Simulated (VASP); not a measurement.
# YTe (I4/mmm) in VASP: notebook

Runs on YTe. Level: PBEsol. Tasks: single point.

Program: VASP 6.6.1. These are calculated values, not measurements. Logs are shortened: lines on timing, memory, paths and dates and some standing lists are left out, and cuts for length are marked.

## Step 1: The cell of the first run

Symmetry: I4/mmm, No. 139, tetragonal system. The conventional cell has a = 4.310 Å, b = 4.310 Å, c = 6.186 Å, α = 90.00°, β = 90.00°, γ = 90.00°. Y (site symmetry 4/mmm) has 6 Te at 3.05 to 3.09 Å within 4.0 Å. Te (site symmetry 4/mmm) has 6 Y at 3.05 to 3.09 Å within 4.0 Å.

## Step 2: Single point, PBEsol (strain +0.000 along x and y, +0.015 along z)

Input file INCAR:

```
ALGO = Normal ; EDIFF = 1E-6
ENCUT = 520 ; GGA = PS
ISIF = 2 ; ISMEAR = 0
LASPH = T ; LCHARG = F
LREAL = F ; LWAVE = F
NBANDS = 16 ; NELM = 80
PREC = Accurate ; SIGMA = 0.15
```

Input file KPOINTS:

```
k-points
0
Gamma
  14 14 14
```

Input file POSCAR:

```
YTe
1.0
    0.0000000000      3.0475000000      3.0932125000
    3.0475000000      0.0000000000      3.0932125000
    3.0475000000      3.0475000000      0.0000000000
Y Te
1 1
Direct
    0.0000000000      0.0000000000      0.0000000000
    0.5000000000      0.5000000000      0.5000000000
```

Potentials or basis: VASP PAW PBE potentials, release 64 (Y_sv, Te).

Launch:

```bash
> cat potpaw_PBE.64/Y_sv/POTCAR potpaw_PBE.64/Te/POTCAR > POTCAR
> mpirun -np 1 vasp_std > vasp.out
```

OUTCAR:

```text
EDIFF = 1E-6
   ENCUT = 520
   GGA = PS
   ISIF = 2
   ISMEAR = 0
   LASPH = T
   LREAL = F
   NELM = 80
   PREC = Accurate

 ion  position               nearest neighbor table
   1  0.000  0.000  0.000-   2 3.05   2 3.05   2 3.05   2 3.05   2 3.09   2 3.09
   2  0.500  0.500  0.500-   1 3.05   1 3.05   1 3.05   1 3.05   1 3.09   1 3.09

  LATTYP: Found a body centered tetragonal cell.
 ALAT       =     4.3098158313
 C/A-ratio  =     1.4354267658

  Lattice vectors:

 A1 = (  -3.0475000000,   0.0000000000,   3.0932125000)
 A2 = (   3.0475000000,   0.0000000000,   3.0932125000)
 A3 = (   0.0000000000,   3.0475000000,  -3.0932125000)

Analysis of symmetry for initial positions (statically):
=====================================================================
 Subroutine PRICEL returns:
 Original cell was already a primitive cell.

 Routine SETGRP: Setting up the symmetry group for a
 body centered tetragonal supercell.

 Subroutine GETGRP returns: Found 16 space group operations
 (whereof 16 operations were pure point group operations)
 out of a pool of 16 trial point group operations.

The static configuration has the point symmetry D_4h.

Analysis of symmetry for dynamics (positions and initial velocities):
=====================================================================
 Subroutine PRICEL returns:
 Original cell was already a primitive cell.

 Routine SETGRP: Setting up the symmetry group for a
 body centered tetragonal supercell.

 Subroutine GETGRP returns: Found 16 space group operations
 (whereof 16 operations were pure point group operations)
 out of a pool of 16 trial point group operations.

The dynamic configuration has the point symmetry D_4h.

 Subroutine INISYM returns: Found 16 space group operations
 (whereof 16 operations are pure point group operations),
 and found     1 'primitive' translations

----------------------------------------------------------------------------------------

                                     Primitive cell

  volume of cell :      57.4549

  direct lattice vectors                    reciprocal lattice vectors
     0.000000000  3.047500000  3.093212500    -0.164068909  0.164068909  0.161644245
     3.047500000  0.000000000  3.093212500     0.164068909 -0.164068909  0.161644245
     3.047500000  3.047500000  0.000000000     0.164068909  0.164068909 -0.161644245

  length of vectors
     4.342259760  4.342259760  4.309815831     0.282782736  0.282782736  0.282782736

  position of ions in fractional coordinates (direct lattice)
     0.000000000  0.000000000  0.000000000
     0.500000000  0.500000000  0.500000000

  ion indices of the primitive-cell ions
   primitive index   ion index
                 1           1
                 2           2

----------------------------------------------------------------------------------------

 KPOINTS: k-points

Automatic generation of k-mesh.
 Grid dimensions read from file:
 generate k-points for:   14   14   14

 Generating k-lattice:

  Cartesian coordinates                     Fractional coordinates (reciprocal lattice)
    -0.011719208  0.011719208  0.011546018     0.071428571  0.000000000  0.000000000
     0.011719208 -0.011719208  0.011546018     0.000000000  0.071428571  0.000000000
     0.011719208  0.011719208 -0.011546018     0.000000000  0.000000000  0.071428571

  Length of vectors
     0.020198767  0.020198767  0.020198767

  Shift w.r.t. Gamma in fractional coordinates (k-lattice)
     0.000000000  0.000000000  0.000000000

 Subroutine IBZKPT returns following result:
 ===========================================

 Found    244 irreducible k-points:

 Following reciprocal coordinates:
            Coordinates               Weight
  0.000000  0.000000  0.000000      1.000000
  0.071429  0.000000  0.000000      8.000000
  0.142857  0.000000  0.000000      8.000000
  0.214286  0.000000  0.000000      8.000000
  0.285714  0.000000  0.000000      8.000000
  0.357143  0.000000  0.000000      8.000000
[... 16 lines left out ...]
  0.214286  0.142857  0.000000      8.000000
  0.285714  0.142857  0.000000      8.000000
 [... further k-points ...]
   k-points           NKPTS =    244   k-points in BZ     NKDIM =    244   number of bands    NBANDS=     16
   number of dos      NEDOS =    301   number of ions     NIONS =      2
   total plane-waves  NPLWV =  32768
   dimension x,y,z NGX =    32 NGY =   32 NGZ =   32
   dimension x,y,z NGXF=    64 NGYF=   64 NGZF=   64
   ions per type =               1   1
   NGX,Y,Z   is equivalent  to a cutoff of  12.25, 12.25, 12.34 a.u.
   NGXF,Y,Z  is equivalent  to a cutoff of  24.50, 24.50, 24.69 a.u.
 SYSTEM =  unknown system
   PREC   = accura    normal or accurate (medium, high low for compatibility)
   ISTART =      0    job   : 0-new  1-cont  2-samecut
   ICHARG =      2    charge: 1-file 2-atom 10-const
   ISPIN  =      1    spin polarized calculation?
   LNONCOLLINEAR =      F non collinear calculations
   LSORBIT =      F    spin-orbit coupling
   LASPH  =      T    aspherical Exc in radial PAW
   ENCUT  =  520.0 eV  38.22 Ry    6.18 a.u.   8.07  8.07  8.01*2*pi/ulx,y,z
   NELM   =     80;   NELMIN=  2; NELMDL= -5     # of ELM steps
   EDIFF  = 0.1E-05   stopping-criterion for ELM
   LREAL  =      F    real-space projection
   EDIFFG = 0.1E-04   stopping-criterion for IOM
   NSW    =      0    number of steps for IOM
   IBRION =     -1    ionic relax: 0-MD 1-quasi-New 2-CG
   NFREE  =      0    steps in history (QN), initial steepest desc. (CG)
   ISIF   =      2    stress and relaxation
   ISYM   =      2    0-nonsym 1-usesym 2-fastsym
   POTIM  = 0.5000    time-step for ionic-motion
   TEBEG  =    0.0;   TEEND  =   0.0 temperature during run
   PSTRESS=    0.0 pullay stress
   NELECT =      17.0000    total number of electrons
   NUPDOWN=      -1.0000    fix difference up-down
   EMIN   =  10.00;   EMAX   =-10.00  energy-range for DOS
   EFERMI =   0.00;   METHOD = LEGACY
   ISMEAR =     0;   SIGMA  =   0.15  broadening in eV -4-tet -1-fermi 0-gaus
   EFERMI_NEDOS =   21; number of points for ismear=-14 and -15
   IALGO  =     38    algorithm
   IMIX   =      4    mixing-type and parameters
     AMIX     =   0.40;   BMIX     =  1.00
     AMIX_MAG =   1.60;   BMIX_MAG =  1.00
  volume/ion in A,a.u.               =      28.73       193.86
  Fermi-wavevector in a.u.,A,eV,Ry     =   1.090893  2.061488 16.191574  1.190047
  Thomas-Fermi vector in A             =   2.227127
   LORBIT       =      0    0 simple, 1 ext, 2 COOP (PROOUT), +10 PAW based schemes
   GGA     = PS    functional components
   LHFCALC =     F    Hartree Fock is set to
   AEXX    =    0.0000 exact exchange contribution
   IVDW    =     0    specifies the selected vdW correction
   LEPSILON=     F    determine dielectric tensor
   LRPA    =     F    only Hartree local field effects (RPA)
 non-spin polarized calculation
 Gauss-broadening in eV      SIGMA  =   0.15
  energy-cutoff  :      520.00
  volume of cell :       57.45
 maximum number of plane-waves:      1565
   NGX = 17   NGY = 17   NGZ = 17

 number of electron      17.0000001 magnetization

 Free energy of the ion-electron system (eV)
  ---------------------------------------------------
  ext. energy  EPLUGINS =         0.00000000
  ---------------------------------------------------
  free energy    TOTEN  =       -13.08728737 eV

  energy without entropy =      -13.07298092  energy(sigma->0) =      -13.08013414

 E-fermi :   6.7538     XC(G=0):  -9.9764

 val. band max:        6.7530258439   @ k =   0.5000   0.1429   0.2857
 cond. band min:       6.7560089293   @ k =  -0.0714   0.0714   0.0000
 fundamental gap:      0.0029830854
 Fermi energy:         6.7538030732

 k-point     1 :       0.0000    0.0000    0.0000
  band No.  band energies     occupation
      1     -36.9722      2.00000
      2     -16.9844      2.00000
      3     -16.9844      2.00000
      4     -16.9841      2.00000
      5      -6.4554      2.00000
      6       4.5383      2.00000
[... 8 lines left out ...]
     15      11.9602      0.00000
     16      16.8555      0.00000

 k-point     2 :       0.0714    0.0000    0.0000
  band No.  band energies     occupation
      1     -36.9719      2.00000
      2     -16.9912      2.00000
      3     -16.9846      2.00000
      4     -16.9846      2.00000
      5      -6.4100      2.00000
      6       4.1455      2.00000
[... 8 lines left out ...]
     15      12.1373      0.00000
     16      15.8897      0.00000

 k-point     3 :       0.1429    0.0000    0.0000
  band No.  band energies     occupation
      1     -36.9710      2.00000
      2     -17.0103      2.00000
      3     -16.9857      2.00000
      4     -16.9851      2.00000
      5      -6.2791      2.00000
      6       3.3227      2.00000
[... 8 lines left out ...]
     15      12.5804      0.00000
     16      14.8637      0.00000

 k-point     4 :       0.2143    0.0000    0.0000
  band No.  band energies     occupation
      1     -36.9698      2.00000
      2     -17.0376      2.00000
      3     -16.9872      2.00000
      4     -16.9859      2.00000
      5      -6.0788      2.00000
      6       2.4485      2.00000
[... 8 lines left out ...]
     15      12.8490      0.00000
     16      14.4060      0.00000

 k-point     5 :       0.2857    0.0000    0.0000
  band No.  band energies     occupation
      1     -36.9684      2.00000
      2     -17.0676      2.00000
      3     -16.9890      2.00000
      4     -16.9867      2.00000
      5      -5.8378      2.00000
      6       1.6552      2.00000
[... 8 lines left out ...]
     15      12.9541      0.00000
     16      13.5147      0.00000

 k-point     6 :       0.3571    0.0000    0.0000
  band No.  band energies     occupation
      1     -36.9671      2.00000
      2     -17.0943      2.00000
      3     -16.9905      2.00000
      4     -16.9875      2.00000
      5      -5.5985      2.00000
      6       1.0152      2.00000
[... 8 lines left out ...]
     15      12.6246      0.00000
     16      12.7942      0.00000

 k-point     7 :       0.4286    0.0000    0.0000
  band No.  band energies     occupation
      1     -36.9662      2.00000
      2     -17.1125      2.00000
      3     -16.9916      2.00000
      4     -16.9880      2.00000
      5      -5.4169      2.00000
      6       0.5923      2.00000
[... 8 lines left out ...]
     15      12.0568      0.00000
     16      12.2419      0.00000

 k-point     8 :       0.5000    0.0000    0.0000
  band No.  band energies     occupation
      1     -36.9659      2.00000
      2     -17.1190      2.00000
      3     -16.9920      2.00000
      4     -16.9882      2.00000
      5      -5.3481      2.00000
      6       0.4432      2.00000
[... 8 lines left out ...]
     15      11.9594      0.00000
     16      12.1439      0.00000

 k-point     9 :       0.0714    0.0714    0.0000
  band No.  band energies     occupation
      1     -36.9718      2.00000
      2     -16.9898      2.00000
      3     -16.9863      2.00000
      4     -16.9863      2.00000
      5      -6.3990      2.00000
      6       3.9114      2.00000
[... 8 lines left out ...]
     15      12.1893      0.00000
     16      16.0272      0.00000
[... 172 lines left out ...]
 k-point    19 :      -0.2143    0.0714    0.0000
  band No.  band energies     occupation
      1     -36.9691      2.00000
      2     -17.0492      2.00000
      3     -16.9943      2.00000
      4     -16.9834      2.00000
      5      -5.9683      2.00000
      6       2.0871      2.00000
[... 8 lines left out ...]
     15      12.9320      0.00000
     16      13.7036      0.00000

 k-point    20 :      -0.1429    0.0714    0.0000
  band No.  band energies     occupation
      1     -36.9704      2.00000
      2     -17.0219      2.00000
      3     -16.9915      2.00000
      4     -16.9830      2.00000
      5      -6.1798      2.00000
      6       2.8596      2.00000
[... 8 lines left out ...]
     15      12.8416      0.00000
     16      14.2587      0.00000

 k-point    21 :      -0.0714    0.0714    0.0000
  band No.  band energies     occupation
      1     -36.9714      2.00000
      2     -17.0011      2.00000
      3     -16.9880      2.00000
      4     -16.9834      2.00000
      5      -6.3339      2.00000
      6       3.6139      2.00000
[... 8 lines left out ...]
     15      12.4128      0.00000
     16      15.2429      0.00000

 k-point    22 :       0.1429    0.1429    0.0000
  band No.  band energies     occupation
      1     -36.9707      2.00000
      2     -17.0054      2.00000
      3     -16.9916      2.00000
      4     -16.9916      2.00000
      5      -6.2467      2.00000
      6       2.9203      2.00000
[... 8 lines left out ...]
     15      12.8029      0.00000
     16      14.4058      0.00000

 k-point    23 :       0.2143    0.1429    0.0000
  band No.  band energies     occupation
      1     -36.9697      2.00000
      2     -17.0222      2.00000
      3     -16.9947      2.00000
      4     -16.9930      2.00000
      5      -6.1198      2.00000
      6       2.4317      2.00000
[... 8 lines left out ...]
     15      13.1696      0.00000
     16      13.4786      0.00000

 k-point    24 :       0.2857    0.1429    0.0000
  band No.  band energies     occupation
      1     -36.9685      2.00000
      2     -17.0464      2.00000
      3     -16.9968      2.00000
      4     -16.9944      2.00000
      5      -5.9392      2.00000
      6       1.9270      2.00000
[... 8 lines left out ...]
     15      12.6441      0.00000
     16      13.5725      0.00000

 [... further k-points ...]

------------------------ aborting loop because EDIFF is reached ----------------------------------------

  FORCE on cell =-STRESS in cart. coord.  units (eV):
  Direction    XX          YY          ZZ          XY          YZ          ZX
  --------------------------------------------------------------------------------------
  -------------------------------------------------------------------------------------
  Total       -0.2105789     -0.2105789     -0.9808467      0.0000000     -0.0000000      0.0000000
  in kB       -5.8721646     -5.8721646    -27.3517144      0.0000000     -0.0000000      0.0000000
  external PRESSURE =     -13.0320145 kB  Pullay stress =       0.0000000 kB

 VOLUME and BASIS-vectors are now :
 -----------------------------------------------------------------------------
  energy-cutoff  :      520.00
  volume of cell :       57.45
      direct lattice vectors                 reciprocal lattice vectors
     0.000000000  3.047500000  3.093212500    -0.164068909  0.164068909  0.161644245
     3.047500000  0.000000000  3.093212500     0.164068909 -0.164068909  0.161644245
     3.047500000  3.047500000  0.000000000     0.164068909  0.164068909 -0.161644245

 POSITION                                       TOTAL-FORCE (eV/Angst)
 -----------------------------------------------------------------------------------
      0.00000      0.00000      0.00000         0.000000     -0.000000      0.000000
      3.04750      3.04750      3.09321        -0.000000      0.000000     -0.000000
 -----------------------------------------------------------------------------------
    total drift:                                0.000000     -0.000000     -0.000000

  FREE ENERGIE OF THE ION-ELECTRON SYSTEM (eV)
  ---------------------------------------------------
  free  energy   TOTEN  =       -13.0872873653 eV

  energy  without entropy=      -13.0729809244  energy(sigma->0) =      -13.08013414
```

It took 82 s on 1 thread of Intel Xeon Platinum 8488C (Sapphire Rapids), shared host; peak memory 0.39 GiB.

What came out:

```
Free energy            : -13.0873 eV
Pressure               : -1.3 GPa
Band gap on the k mesh : zero (an odd number of electrons rules out a gap without spin polarisation)
```

Stress tensor (GPa, compression positive):
```
-0.59  0.00  0.00
 0.00 -0.59  0.00
 0.00  0.00 -2.74
```

Levels at points of the mesh, in eV from the Fermi level:
```tsv
k point	band 7	band 8	band 9	band 10	band 11	band 12
(0.00, 0.00, 0.00)	-2.19	-2.19	-0.34	-0.23	-0.23	0.29
(0.50, 0.00, 0.00)	-4.13	-4.12	1.52	1.73	1.76	1.88
(0.50, 0.50, 0.00)	-3.28	-3.28	-1.90	1.21	1.41	2.52
(0.50, 0.00, 0.50)	-3.36	-3.34	-1.90	1.23	1.40	2.47
```

Caveat: the cell differs from its parent crystal (strain +0.000 along x and y, +0.015 along z); the PAW data sets were made with another functional, which shifts forces and pressure a little; spin-orbit coupling is left out, which moves the levels of the heavy elements.

## Step 3: Single point, PBEsol (strain +0.000 along x and y, +0.030 along z)

Input file INCAR:

```
PREC     = Accurate       # precision mode
ENCUT    = 520            # plane-wave cutoff, eV
EDIFF    = 1E-6           # SCF threshold, eV
ISMEAR   = 0              # smearing method
SIGMA    = 0.15           # smearing width, eV
LREAL    = False          # projectors in reciprocal space
LASPH    = True           # aspherical terms in the spheres
NELM     = 100            # most SCF steps
ALGO     = Normal         # electronic algorithm
ISIF     = 2              # what is computed and relaxed
LWAVE    = False          # write WAVECAR
LCHARG   = False          # write CHGCAR
GGA      = PS             # functional
NBANDS   = 16             # bands
```

Input file KPOINTS:

```
Automatic mesh
0
Gamma
  14 14 14
```

Input file POSCAR:

```
YTe
1.0
    0.0000000000      3.0475000000      3.1389250000
    3.0475000000      0.0000000000      3.1389250000
    3.0475000000      3.0475000000      0.0000000000
Y Te
1 1
Direct
    0.0000000000      0.0000000000      0.0000000000
    0.5000000000      0.5000000000      0.5000000000
```

Potentials or basis: VASP PAW PBE potentials, release 64 (Y_sv, Te).

Launch:

```bash
> cat potpaw_PBE.64/Y_sv/POTCAR potpaw_PBE.64/Te/POTCAR > POTCAR
> mpirun -np 1 vasp_std > vasp.out
```

Run time: 2 min. Hardware: 1 thread of Intel Xeon Platinum 8488C (Sapphire Rapids), shared host; peak memory 0.41 GiB.

Results (log left out):

| Item | Value |
| --- | --- |
| Free energy | -13.0673 eV |
| Pressure | -2.1 GPa |
| Band gap on the k mesh | zero (an odd number of electrons rules out a gap without spin polarisation) |

Stress tensor (GPa, compression positive):
```
-0.79  0.00  0.00
 0.00 -0.79  0.00
 0.00  0.00 -4.67
```

Levels at points of the mesh, in eV from the Fermi level:
| k point | band 6 | band 7 | band 8 | band 9 | band 10 | band 11 | band 12 | band 13 |
| --- | --- | --- | --- | --- | --- | --- | --- | --- |
| (0.00, 0.00, 0.00) | -2.25 | -2.21 | -2.21 | -0.40 | -0.18 | -0.18 | 0.21 | 0.38 |
| (0.50, 0.00, 0.00) | -6.26 | -4.10 | -4.10 | 1.49 | 1.68 | 1.75 | 1.84 | 4.30 |
| (0.50, 0.50, 0.00) | -5.16 | -3.24 | -3.24 | -1.87 | 1.16 | 1.37 | 2.47 | 2.47 |
| (0.50, 0.00, 0.50) | -5.05 | -3.40 | -3.35 | -1.86 | 1.16 | 1.38 | 2.38 | 2.52 |

Caveat: the cell differs from its parent crystal (strain +0.000 along x and y, +0.030 along z); the PAW data sets were made with another functional, which shifts forces and pressure a little; spin-orbit coupling is left out, which moves the levels of the heavy elements.

(Continued in part 2 of 2.)
